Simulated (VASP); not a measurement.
# GdInPt4 (F-43m) in VASP: single point with PBEsol

Aim: the single point of GdInPt4 with PBEsol.

Program: VASP 6.6.1. These are calculated values, not measurements. Logs are shortened: lines on timing, memory, paths and dates and some standing lists are left out, and cuts for length are marked.

**1. The cell of the first run**

Symmetry: F-43m, No. 216, cubic system. The conventional cell has a = 7.555 Å, b = 7.555 Å, c = 7.555 Å, α = 90.00°, β = 90.00°, γ = 90.00°. Gd (site symmetry -43m) has 12 Pt at 3.13 Å and 4 In at 3.27 Å within 4.1 Å. Within 4.1 Å of In (site symmetry -43m) lie 12 Pt at 3.13 Å and 4 Gd at 3.27 Å. Pt (site symmetry 3m) has 6 Pt at 2.66 to 2.68 Å and 3 In at 3.13 Å and 3 Gd at 3.13 Å within 3.5 Å.

**2. Single point, PBEsol, collinear spin, ferromagnetic start**

The input, INCAR:

```
SYSTEM = GdInPt4
  PREC = Accurate
  ENCUT = 520
  EDIFF = 1E-6
  ISMEAR = 0
  SIGMA = 0.05
  LREAL = .False.
  LASPH = .True.
  NELM = 150
  ALGO = Normal
  ISIF = 2
  LWAVE = .False.
  LCHARG = .False.
  ISPIN = 2
  MAGMOM = 7.62 0 0 0 0 0
  LORBIT = 11
  LMAXMIX = 6
  GGA = PS
  NBANDS = 48
```

The input, KPOINTS:

```
regular mesh
0
Gamma
  8 8 8
  0 0 0
```

The input, POSCAR:

```
GdInPt4
1.0
    0.0000000000      3.7776345496      3.7776345496
    3.7776345496      0.0000000000      3.7776345496
    3.7776345496      3.7776345496      0.0000000000
Gd In Pt
1 1 4
Direct
    0.0000000000      0.0000000000      0.0000000000
    0.2500000000      0.2500000000      0.2500000000
    0.6245840107      0.1262479679      0.6245840107
    0.6245840107      0.6245840107      0.1262479679
    0.6245840107      0.6245840107      0.6245840107
    0.1262479679      0.6245840107      0.6245840107
```

Potentials or basis: VASP PAW PBE potentials, release 64 (Gd, In_d, Pt).

The run is started by

```console
> cat potpaw_PBE.64/Gd/POTCAR potpaw_PBE.64/In_d/POTCAR potpaw_PBE.64/Pt/POTCAR > POTCAR
> mpirun -np 1 vasp_std > vasp.out
```

OUTCAR:

```text
SYSTEM = GdInPt4
   PREC = Accurate
   ENCUT = 520
   EDIFF = 1E-6
   ISMEAR = 0
   LREAL = .False.
   LASPH = .True.
   NELM = 150
   ISIF = 2
   ISPIN = 2
   LORBIT = 11
   GGA = PS

 ion  position               nearest neighbor table
   1  0.000  0.000  0.000-   3 3.13   4 3.13   4 3.13   6 3.13   3 3.13   6 3.13   5 3.13   5 3.13
                             5 3.13   3 3.13   6 3.13   4 3.13   2 3.27   2 3.27   2 3.27   2 3.27
   2  0.250  0.250  0.250-   3 3.13   6 3.13   4 3.13   5 3.13   5 3.13   5 3.13   4 3.13   3 3.13
                             6 3.13   3 3.13   4 3.13   6 3.13   1 3.27   1 3.27   1 3.27   1 3.27
   3  0.625  0.126  0.625-   4 2.66   5 2.66   6 2.66   6 2.68   4 2.68   5 2.68   2 3.13   2 3.13
                             2 3.13   1 3.13   1 3.13   1 3.13
   4  0.625  0.625  0.126-   3 2.66   5 2.66   6 2.66   3 2.68   6 2.68   5 2.68   2 3.13   2 3.13
                             2 3.13   1 3.13   1 3.13   1 3.13
   5  0.625  0.625  0.625-   3 2.66   4 2.66   6 2.66   6 2.68   3 2.68   4 2.68   2 3.13   2 3.13
                             2 3.13   1 3.13   1 3.13   1 3.13
   6  0.126  0.625  0.625-   3 2.66   4 2.66   5 2.66   3 2.68   4 2.68   5 2.68   2 3.13   2 3.13
                             2 3.13   1 3.13   1 3.13   1 3.13

  LATTYP: Found a face centered cubic cell.
 ALAT       =     7.5552690992

  Lattice vectors:

 A1 = (   0.0000000000,   3.7776345496,   3.7776345496)
 A2 = (   3.7776345496,   0.0000000000,   3.7776345496)
 A3 = (   3.7776345496,   3.7776345496,   0.0000000000)

Analysis of symmetry for initial positions (statically):
=====================================================================
 Subroutine PRICEL returns:
 Original cell was already a primitive cell.

 Routine SETGRP: Setting up the symmetry group for a
 face centered cubic supercell.

 Subroutine GETGRP returns: Found 24 space group operations
 (whereof 24 operations were pure point group operations)
 out of a pool of 48 trial point group operations.

The static configuration has the point symmetry T_d .

Analysis of symmetry for dynamics (positions and initial velocities):
=====================================================================
 Subroutine PRICEL returns:
 Original cell was already a primitive cell.

 Routine SETGRP: Setting up the symmetry group for a
 face centered cubic supercell.

 Subroutine GETGRP returns: Found 24 space group operations
 (whereof 24 operations were pure point group operations)
 out of a pool of 48 trial point group operations.

The dynamic configuration has the point symmetry T_d .

Analysis of structural, dynamic, and magnetic symmetry:
=====================================================================
 Subroutine PRICEL returns:
 Original cell was already a primitive cell.

 Routine SETGRP: Setting up the symmetry group for a
 face centered cubic supercell.

 Subroutine GETGRP returns: Found 24 space group operations
 (whereof 24 operations were pure point group operations)
 out of a pool of 48 trial point group operations.

The overall configuration has the point symmetry T_d .

 Subroutine INISYM returns: Found 24 space group operations
 (whereof 24 operations are pure point group operations),
 and found     1 'primitive' translations

----------------------------------------------------------------------------------------

                                     Primitive cell

  volume of cell :     107.8176

  direct lattice vectors                    reciprocal lattice vectors
     0.000000000  3.777634550  3.777634550    -0.132357959  0.132357959  0.132357959
     3.777634550  0.000000000  3.777634550     0.132357959 -0.132357959  0.132357959
     3.777634550  3.777634550  0.000000000     0.132357959  0.132357959 -0.132357959

  length of vectors
     5.342382014  5.342382014  5.342382014     0.229250710  0.229250710  0.229250710

  position of ions in fractional coordinates (direct lattice)
     0.000000000  0.000000000  0.000000000
     0.250000000  0.250000000  0.250000000
     0.624584011  0.126247968  0.624584011
     0.624584011  0.624584011  0.126247968
     0.624584011  0.624584011  0.624584011
     0.126247968  0.624584011  0.624584011

  ion indices of the primitive-cell ions
   primitive index   ion index
                 1           1
                 2           2
[... 60 lines left out ...]
   total plane-waves  NPLWV =  64000
   dimension x,y,z NGX =    40 NGY =   40 NGZ =   40
   dimension x,y,z NGXF=    80 NGYF=   80 NGZF=   80
   ions per type =               1   1   4
   NGX,Y,Z   is equivalent  to a cutoff of  12.45, 12.45, 12.45 a.u.
   NGXF,Y,Z  is equivalent  to a cutoff of  24.89, 24.89, 24.89 a.u.
 SYSTEM =  GdInPt4
   PREC   = accura    normal or accurate (medium, high low for compatibility)
   ISTART =      0    job   : 0-new  1-cont  2-samecut
   ICHARG =      2    charge: 1-file 2-atom 10-const
   ISPIN  =      2    spin polarized calculation?
   LNONCOLLINEAR =      F non collinear calculations
   LSORBIT =      F    spin-orbit coupling
   LASPH  =      T    aspherical Exc in radial PAW
   ENCUT  =  520.0 eV  38.22 Ry    6.18 a.u.   9.93  9.93  9.93*2*pi/ulx,y,z
   NELM   =    150;   NELMIN=  2; NELMDL= -5     # of ELM steps
   EDIFF  = 0.1E-05   stopping-criterion for ELM
   LREAL  =      F    real-space projection
   EDIFFG = 0.1E-04   stopping-criterion for IOM
   NSW    =      0    number of steps for IOM
   IBRION =     -1    ionic relax: 0-MD 1-quasi-New 2-CG
   NFREE  =      0    steps in history (QN), initial steepest desc. (CG)
   ISIF   =      2    stress and relaxation
   ISYM   =      2    0-nonsym 1-usesym 2-fastsym
   POTIM  = 0.5000    time-step for ionic-motion
   TEBEG  =    0.0;   TEEND  =   0.0 temperature during run
   PSTRESS=    0.0 pullay stress
   NELECT =      71.0000    total number of electrons
   NUPDOWN=      -1.0000    fix difference up-down
   EMIN   =  10.00;   EMAX   =-10.00  energy-range for DOS
   EFERMI =   0.00;   METHOD = LEGACY
   ISMEAR =     0;   SIGMA  =   0.05  broadening in eV -4-tet -1-fermi 0-gaus
   EFERMI_NEDOS =   21; number of points for ismear=-14 and -15
   IALGO  =     38    algorithm
   IMIX   =      4    mixing-type and parameters
     AMIX     =   0.40;   BMIX     =  1.00
     AMIX_MAG =   1.60;   BMIX_MAG =  1.00
  volume/ion in A,a.u.               =      17.97       121.26
  Fermi-wavevector in a.u.,A,eV,Ry     =   1.424288  2.691513 27.600710  2.028595
  Thomas-Fermi vector in A             =   2.544795
   LORBIT       =     11    0 simple, 1 ext, 2 COOP (PROOUT), +10 PAW based schemes
   GGA     = PS    functional components
   LHFCALC =     F    Hartree Fock is set to
   AEXX    =    0.0000 exact exchange contribution
   IVDW    =     0    specifies the selected vdW correction
   LEPSILON=     F    determine dielectric tensor
   LRPA    =     F    only Hartree local field effects (RPA)
 spin polarized calculation
 Gauss-broadening in eV      SIGMA  =   0.05
  energy-cutoff  :      520.00
  volume of cell :      107.82
 maximum number of plane-waves:      2936
   NGX = 19   NGY = 19   NGZ = 19

 number of electron      70.9999998 magnetization       6.9621137

 Free energy of the ion-electron system (eV)
  ---------------------------------------------------
  ext. energy  EPLUGINS =         0.00000000
  ---------------------------------------------------
  free energy    TOTEN  =       -47.74104176 eV

  energy without entropy =      -47.73399101  energy(sigma->0) =      -47.73751639

 E-fermi :   9.1456     XC(G=0): -12.6028

 val. band max:        9.1443741539   @ k =  -0.3750   0.2500   0.0000
 cond. band min:       9.1644712669   @ k =  -0.3750   0.1250   0.0000
 fundamental gap:      0.0200971129
 Fermi energy:         9.1455788095

 spin component 1

 k-point     1 :       0.0000    0.0000    0.0000
  band No.  band energies     occupation
      1     -35.6551      1.00000
      2     -13.1186      1.00000
      3     -13.1186      1.00000
      4     -13.1186      1.00000
      5      -5.4786      1.00000
      6      -5.4786      1.00000
[... 1189 lines left out ...]
     46      12.5438      0.00000
     47      14.3989      0.00000

 [... further k-points ...]

 spin component 2

 k-point     1 :       0.0000    0.0000    0.0000
  band No.  band energies     occupation
      1     -32.5704      1.00000
      2     -10.9681      1.00000
      3     -10.9681      1.00000
      4     -10.9681      1.00000
      5      -5.4744      1.00000
      6      -5.4744      1.00000
[... 1189 lines left out ...]
     46      13.0606      0.00000
     47      14.9176      0.00000

 [... further k-points ...]

 [bands above 47 left out]

------------------------ aborting loop because EDIFF is reached ----------------------------------------

  FORCE on cell =-STRESS in cart. coord.  units (eV):
  Direction    XX          YY          ZZ          XY          YZ          ZX
  --------------------------------------------------------------------------------------
  -------------------------------------------------------------------------------------
  Total       -0.1344507     -0.1344507     -0.1344507      0.0000000     -0.0000000      0.0000000
  in kB       -1.9979466     -1.9979466     -1.9979466      0.0000000     -0.0000000      0.0000000
  external PRESSURE =      -1.9979466 kB  Pullay stress =       0.0000000 kB

 VOLUME and BASIS-vectors are now :
 -----------------------------------------------------------------------------
  energy-cutoff  :      520.00
  volume of cell :      107.82
      direct lattice vectors                 reciprocal lattice vectors
     0.000000000  3.777634550  3.777634550    -0.132357959  0.132357959  0.132357959
     3.777634550  0.000000000  3.777634550     0.132357959 -0.132357959  0.132357959
     3.777634550  3.777634550  0.000000000     0.132357959  0.132357959 -0.132357959

 POSITION                                       TOTAL-FORCE (eV/Angst)
 -----------------------------------------------------------------------------------
      0.00000      0.00000      0.00000         0.000000      0.000000      0.000000
      1.88882      1.88882      1.88882         0.000000      0.000000      0.000000
      2.83637      4.71890      2.83637         0.000071     -0.000071      0.000071
      2.83637      2.83637      4.71890         0.000071      0.000071     -0.000071
      4.71890      4.71890      4.71890        -0.000071     -0.000071     -0.000071
      4.71890      2.83637      2.83637        -0.000071      0.000071      0.000071
 -----------------------------------------------------------------------------------
    total drift:                               -0.000000     -0.000000     -0.000000

  FREE ENERGIE OF THE ION-ELECTRON SYSTEM (eV)
  ---------------------------------------------------
  free  energy   TOTEN  =       -47.7410417600 eV

  energy  without entropy=      -47.7339910121  energy(sigma->0) =      -47.73751639

 total charge

# of ion       s       p       d       f       tot
--------------------------------------------------
    1        2.029   5.598   0.510   7.040  15.178
    2        0.888   0.554   9.886   0.000  11.328
    3        0.710   0.604   8.092   0.000   9.406
    4        0.710   0.604   8.092   0.000   9.406
    5        0.710   0.604   8.092   0.000   9.406
    6        0.710   0.604   8.092   0.000   9.406
--------------------------------------------------
tot          5.756   8.568  42.766   7.040  64.130

 magnetization (x)

# of ion       s       p       d       f       tot
--------------------------------------------------
    1       -0.003  -0.070   0.061   6.768   6.756
    2       -0.009   0.002   0.001   0.000  -0.007
    3       -0.004   0.001  -0.002   0.000  -0.005
    4       -0.004   0.001  -0.002   0.000  -0.005
    5       -0.004   0.001  -0.002   0.000  -0.005
    6       -0.004   0.001  -0.002   0.000  -0.005
--------------------------------------------------
tot         -0.027  -0.065   0.054   6.768   6.729
```

Run time: 10 min. Hardware: 1 thread of Intel Xeon 8259CL, shared host; peak memory 0.46 GiB.

What came out:

```yaml
Free_energy: -47.7410 eV
Pressure: -0.2 GPa
Band_gap_on_the_k_mesh: zero (filled and empty bands overlap)
Net_moment: 6.96 μB per cell
Site_moments: Gd +6.76; In -0.01; Pt -0.01 μB
Valence_electrons_inside_the_program's_atomic_spheres: Gd 15.18; In 11.33; Pt 9.41
```

Levels at points of the mesh, in eV from the Fermi level:
Spin up:
| k point | band 36 | band 37 | band 38 | band 39 | band 40 | band 41 | band 42 | band 43 |
| --- | --- | --- | --- | --- | --- | --- | --- | --- |
| (0.00, 0.00, 0.00) | -0.66 | -0.66 | -0.52 | 0.56 | 0.56 | 0.78 | 0.78 | 0.78 |
| (0.50, 0.00, 0.00) | -1.42 | -1.42 | -0.36 | 0.56 | 0.56 | 0.78 | 1.73 | 2.22 |
| (0.50, 0.50, 0.00) | -1.64 | -1.60 | -1.44 | -1.43 | 0.79 | 1.62 | 1.62 | 3.01 |
Spin down:
| k point | band 28 | band 29 | band 30 | band 31 | band 32 | band 33 | band 34 | band 35 | band 36 | band 37 |
| --- | --- | --- | --- | --- | --- | --- | --- | --- | --- | --- |
| (0.00, 0.00, 0.00) | -0.78 | -0.60 | -0.60 | -0.60 | 0.78 | 0.78 | 0.78 | 0.89 | 0.89 | 0.93 |
| (0.50, 0.00, 0.00) | -1.77 | -1.44 | -1.44 | -0.64 | 0.41 | 0.41 | 0.78 | 0.89 | 0.97 | 0.97 |
| (0.50, 0.50, 0.00) | -1.65 | -1.65 | -1.58 | -1.45 | -1.42 | 0.71 | 0.91 | 0.91 | 0.92 | 0.97 |

Caveat: the PAW data sets were made with another functional, which shifts forces and pressure a little; spin-orbit coupling is left out, which moves the levels of the heavy elements; semilocal functionals describe open f shells poorly, which spoils levels, moments and volumes.

The gap in the log of VASP goes by the Fermi energy; the results here count the filled bands.